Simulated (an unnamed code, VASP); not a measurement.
**Mg23NiH48 (Ni_Mg): VASP beside the unnamed code**

Aim: how closely do two programs agree when they are given the same cell, functional and k mesh? The structure shown is the end of the VASP relaxation below.

Calculated with the unnamed code; plane waves, with VASP 6.6.1 beside it; single point at PBEsol.

### 1. The starting structure

The cell holds 72 atoms: 23 Mg, 48 H and 1 Ni. Cell: a = 8.909 Å, b = 8.909 Å, c = 8.959 Å, α = 90.0°, β = 90.0°, γ = 90.0°. It derives from MgH2 (MgH2 (P4_2/mnm)). Nearest the centre at fractional (0.500, 0.500, 0.667): Ni72 at 0.01 Å, H32 at 1.52 Å, H70 at 1.54 Å, H55 at 1.61 Å, H45 at 1.61 Å, H41 at 1.63 Å, H59 at 1.63 Å, Mg22 at 2.91 Å. The cell carries charge +1.

### 2. VASP: relaxation, PBEsol

This run makes the geometry at which the two programs are then compared.

Lines of VASP's logs that name or quote its potential files are left out.

INCAR

```
SYSTEM = Mg23NiH48
PREC = Normal
ENCUT = 300
EDIFF = 1E-05
NELM = 120
ISMEAR = 0
SIGMA = 0.05
LREAL = Auto
ALGO = Fast
GGA = PS
NELECT = 103
ISPIN = 2
MAGMOM = 0 0 0 0 0 0 0 0 0 0 0 0 0 0 0 0 0 0 0 0 0 0 0 0 0 0 0 0 0 0 0 0 0 0 0 0 0 0 0 0 0.6 0 0 0 0 0 0 0 0 0 0 0 0 0 0 0 0 0 0.6 0 0 0 0 0 0 0 0 0 0 0.6 0 0.6
LMAXMIX = 4
LORBIT = 11
LWAVE = True
LCHARG = .FALSE.
IBRION = 2
NSW = 50
ISIF = 2
EDIFFG = -0.03
POTIM = 0.4
MAXMIX = 40
ISYM = 0
```

POSCAR

```
Mg23NiH48
1.0
    8.9088100696      0.0000000000      0.0000000000
    0.0000000000      8.9088100696      0.0000000000
    0.0000000000      0.0000000000      8.9593013421
Mg H Ni
23 48 1
Direct
    0.2500000000      0.2500000000      0.1666666700
    0.0000000000      0.0000000000      0.0000000000
    0.2500000000      0.2500000000      0.5000000000
    0.0000000000      0.0000000000      0.3333333300
    0.2500000000      0.2500000000      0.8333333300
    0.0000000000      0.0000000000      0.6666666700
    0.2500000000      0.7500000000      0.1666666700
    0.0000000000      0.5000000000      0.0000000000
    0.2500000000      0.7500000000      0.5000000000
    0.0000000000      0.5000000000      0.3333333300
    0.2500000000      0.7500000000      0.8333333300
    0.0000000000      0.5000000000      0.6666666700
    0.7500000000      0.2500000000      0.1666666700
    0.5000000000      0.0000000000      0.0000000000
    0.7500000000      0.2500000000      0.5000000000
    0.5000000000      0.0000000000      0.3333333300
    0.7500000000      0.2500000000      0.8333333300
    0.5000000000      0.0000000000      0.6666666700
    0.7500000000      0.7500000000      0.1666666700
    0.5057085300      0.4929603900      0.0028691700
    0.7500000000      0.7500000000      0.5000000000
    0.4987099700      0.5005625300      0.3357930400
    0.7500000000      0.7500000000      0.8333333300
    0.3478120300      0.3478120300      0.0000000000
    0.4021879700      0.0978120300      0.1666666700
    0.1521879700      0.1521879700      0.0000000000
    0.0978120300      0.4021879700      0.1666666700
    0.3478120300      0.3478120300      0.3333333300
    0.4021879700      0.0978120300      0.5000000000
    0.1521879700      0.1521879700      0.3333333300
    0.0978120300      0.4021879700      0.5000000000
    0.3463142900      0.3441872800      0.6667541500
    0.4021879700      0.0978120300      0.8333333300
    0.1521879700      0.1521879700      0.6666666700
    0.0978120300      0.4021879700      0.8333333300
    0.3478120300      0.8478120300      0.0000000000
    0.4021879700      0.5978120300      0.1666666700
    0.1521879700      0.6521879700      0.0000000000
    0.0978120300      0.9021879700      0.1666666700
    0.3478120300      0.8478120300      0.3333333300
    0.4047229200      0.6003496200      0.5038101700
    0.1521879700      0.6521879700      0.3333333300
    0.0978120300      0.9021879700      0.5000000000
    0.3478120300      0.8478120300      0.6666666700
    0.4029141700      0.5967440200      0.8343152200
    0.1521879700      0.6521879700      0.6666666700
    0.0978120300      0.9021879700      0.8333333300
    0.8478120300      0.3478120300      0.0000000000
    0.9021879700      0.0978120300      0.1666666700
    0.6521879700      0.1521879700      0.0000000000
    0.5978120300      0.4021879700      0.1666666700
    0.8478120300      0.3478120300      0.3333333300
    0.9021879700      0.0978120300      0.5000000000
    0.6521879700      0.1521879700      0.3333333300
    0.5994327000      0.4104824500      0.4991758300
    0.8478120300      0.3478120300      0.6666666700
    0.9021879700      0.0978120300      0.8333333300
    0.6521879700      0.1521879700      0.6666666700
    0.5966889900      0.4050607700      0.8319719100
    0.8478120300      0.8478120300      0.0000000000
    0.9021879700      0.5978120300      0.1666666700
    0.6521879700      0.6521879700      0.0000000000
    0.5978120300      0.9021879700      0.1666666700
    0.8478120300      0.8478120300      0.3333333300
    0.9021879700      0.5978120300      0.5000000000
    0.6521879700      0.6521879700      0.3333333300
    0.5978120300      0.9021879700      0.5000000000
    0.8478120300      0.8478120300      0.6666666700
    0.9021879700      0.5978120300      0.8333333300
    0.6519597600      0.6494158800      0.6678651200
    0.5978120300      0.9021879700      0.8333333300
    0.5009093000      0.5006572000      0.6657456300
```

KPOINTS

```
Automatic mesh
0
Gamma
2 2 2
0 0 0
```

PAW data sets: Mg, H and Ni (PBE family, release 64).

Started as:

```sh
$ export OMP_NUM_THREADS=5
$ mpirun -np 1 vasp_std
```

Numbers of over 12 decimals in the logs are rounded to 6 here.

The log of the run:

```text
[banner, memory and clock lines left out]
running    1 mpi-ranks, on    1 nodes
[...]
Offloading initialized ...    1 GPUs detected
[...]
|                                                                             |
|               ----> ADVICE to this user running VASP <----                  |
|                                                                             |
|     You enforced a specific xc type in the INCAR file but a different       |
|     [... a line on the potential file left out ...]
|     I HOPE YOU KNOW WHAT YOU ARE DOING!                                     |
|                                                                             |

 LDA part: xc-table for (Slater+PW92), standard interpolation
 POSCAR, INCAR and KPOINTS ok, starting setup
[...]
entering main loop
       N       E                     dE             d eps       ncg     rms          rms(c)
DAV:   1     0.576725379572E+02    0.57673E+02   -0.25322E+04  2880   0.589E+02
DAV:   2    -0.211649975273E+03   -0.26932E+03   -0.25218E+03  3278   0.117E+02
[...]
2 F= -.21497498E+03 E0= -.21496920E+03  d E =-.609803E+00  mag=     1.0002
  10 F= -.21652226E+03 E0= -.21652226E+03  d E =-.351767E-01  mag=     1.0000
  11 F= -.21652328E+03 E0= -.21652328E+03  d E =-.361896E-01  mag=     1.0000
  12 F= -.21654058E+03 E0= -.21654058E+03  d E =-.173090E-01  mag=     1.0000
  13 F= -.21654871E+03 E0= -.21654871E+03  d E =-.254386E-01  mag=     1.0000
  14 F= -.21655713E+03 E0= -.21655713E+03  d E =-.841448E-02  mag=     1.0000
  15 F= -.21655985E+03 E0= -.21655985E+03  d E =-.111396E-01  mag=     1.0000
  16 F= -.21656507E+03 E0= -.21656507E+03  d E =-.521382E-02  mag=     1.0000
  17 F= -.21656564E+03 E0= -.21656564E+03  d E =-.578432E-02  mag=     1.0000
  18 F= -.21656979E+03 E0= -.21656979E+03  d E =-.415277E-02  mag=     1.0001
  19 F= -.21656999E+03 E0= -.21656999E+03  d E =-.435607E-02  mag=     1.0000
  20 F= -.21657161E+03 E0= -.21657161E+03  d E =-.161895E-02  mag=     1.0000
  21 F= -.21657238E+03 E0= -.21657238E+03  d E =-.238606E-02  mag=     1.0000
  22 F= -.21657351E+03 E0= -.21657351E+03  d E =-.112854E-02  mag=     1.0000
 trial-energy change:   -0.001129  1 .order   -0.001130   -0.001898   -0.000362
 step:   2.3760(harm=  2.3760)  dis= 0.00481  next Energy=  -216.573554 (dE=-0.117E-02)
 reached required accuracy - stopping structural energy minimisation
 writing wavefunctions
```

OUTCAR, selected parts (step 2):

```text
  FREE ENERGIE OF THE ION-ELECTRON SYSTEM (eV)
  ---------------------------------------------------
  free  energy   TOTEN  =      -216.5735091242 eV

  energy  without entropy=     -216.5735087119  energy(sigma->0) =     -216.57350892

 reached required accuracy - stopping structural energy minimisation

 magnetization (x)
# of ion       s       p       d       tot
------------------------------------------
    1       -0.000  -0.000  -0.000  -0.000
    2        0.000   0.000   0.000   0.000
    3        0.000  -0.000  -0.000   0.000
    4        0.000   0.000   0.000   0.000
    5        0.000  -0.000  -0.000   0.000
    6       -0.000   0.000   0.000   0.000
    7        0.002   0.001   0.000   0.003
    8        0.001   0.000   0.000   0.001
    9        0.006   0.004   0.001   0.011
   10        0.001   0.000   0.000   0.001
   11        0.005   0.004   0.001   0.010
   12       -0.000  -0.000   0.000  -0.000
   13        0.002   0.001   0.000   0.003
[...]
--------------------------------------------------
tot          0.111   0.028   0.450   0.589
```

The cell is charged against a uniform background. LASPH is off, so gradient terms of the non-spherical density inside the spheres are left out; for open d or f shells this can shift gaps and moments.

(Part 1 of 2 ends here.)

[Lines on the potential files, build, host, timing and source positions are cut from VASP's logs without a mark.]

[Logs are printed without paths, hosts, clocks, repeated set-up lines and the standing remarks that a program may print on its own settings, such as how far it seeks lower states.]

[Hosts, paths, dates, database ids (printed as entryN), source tags and the programs' standing remarks are cut or masked in the printed files.]
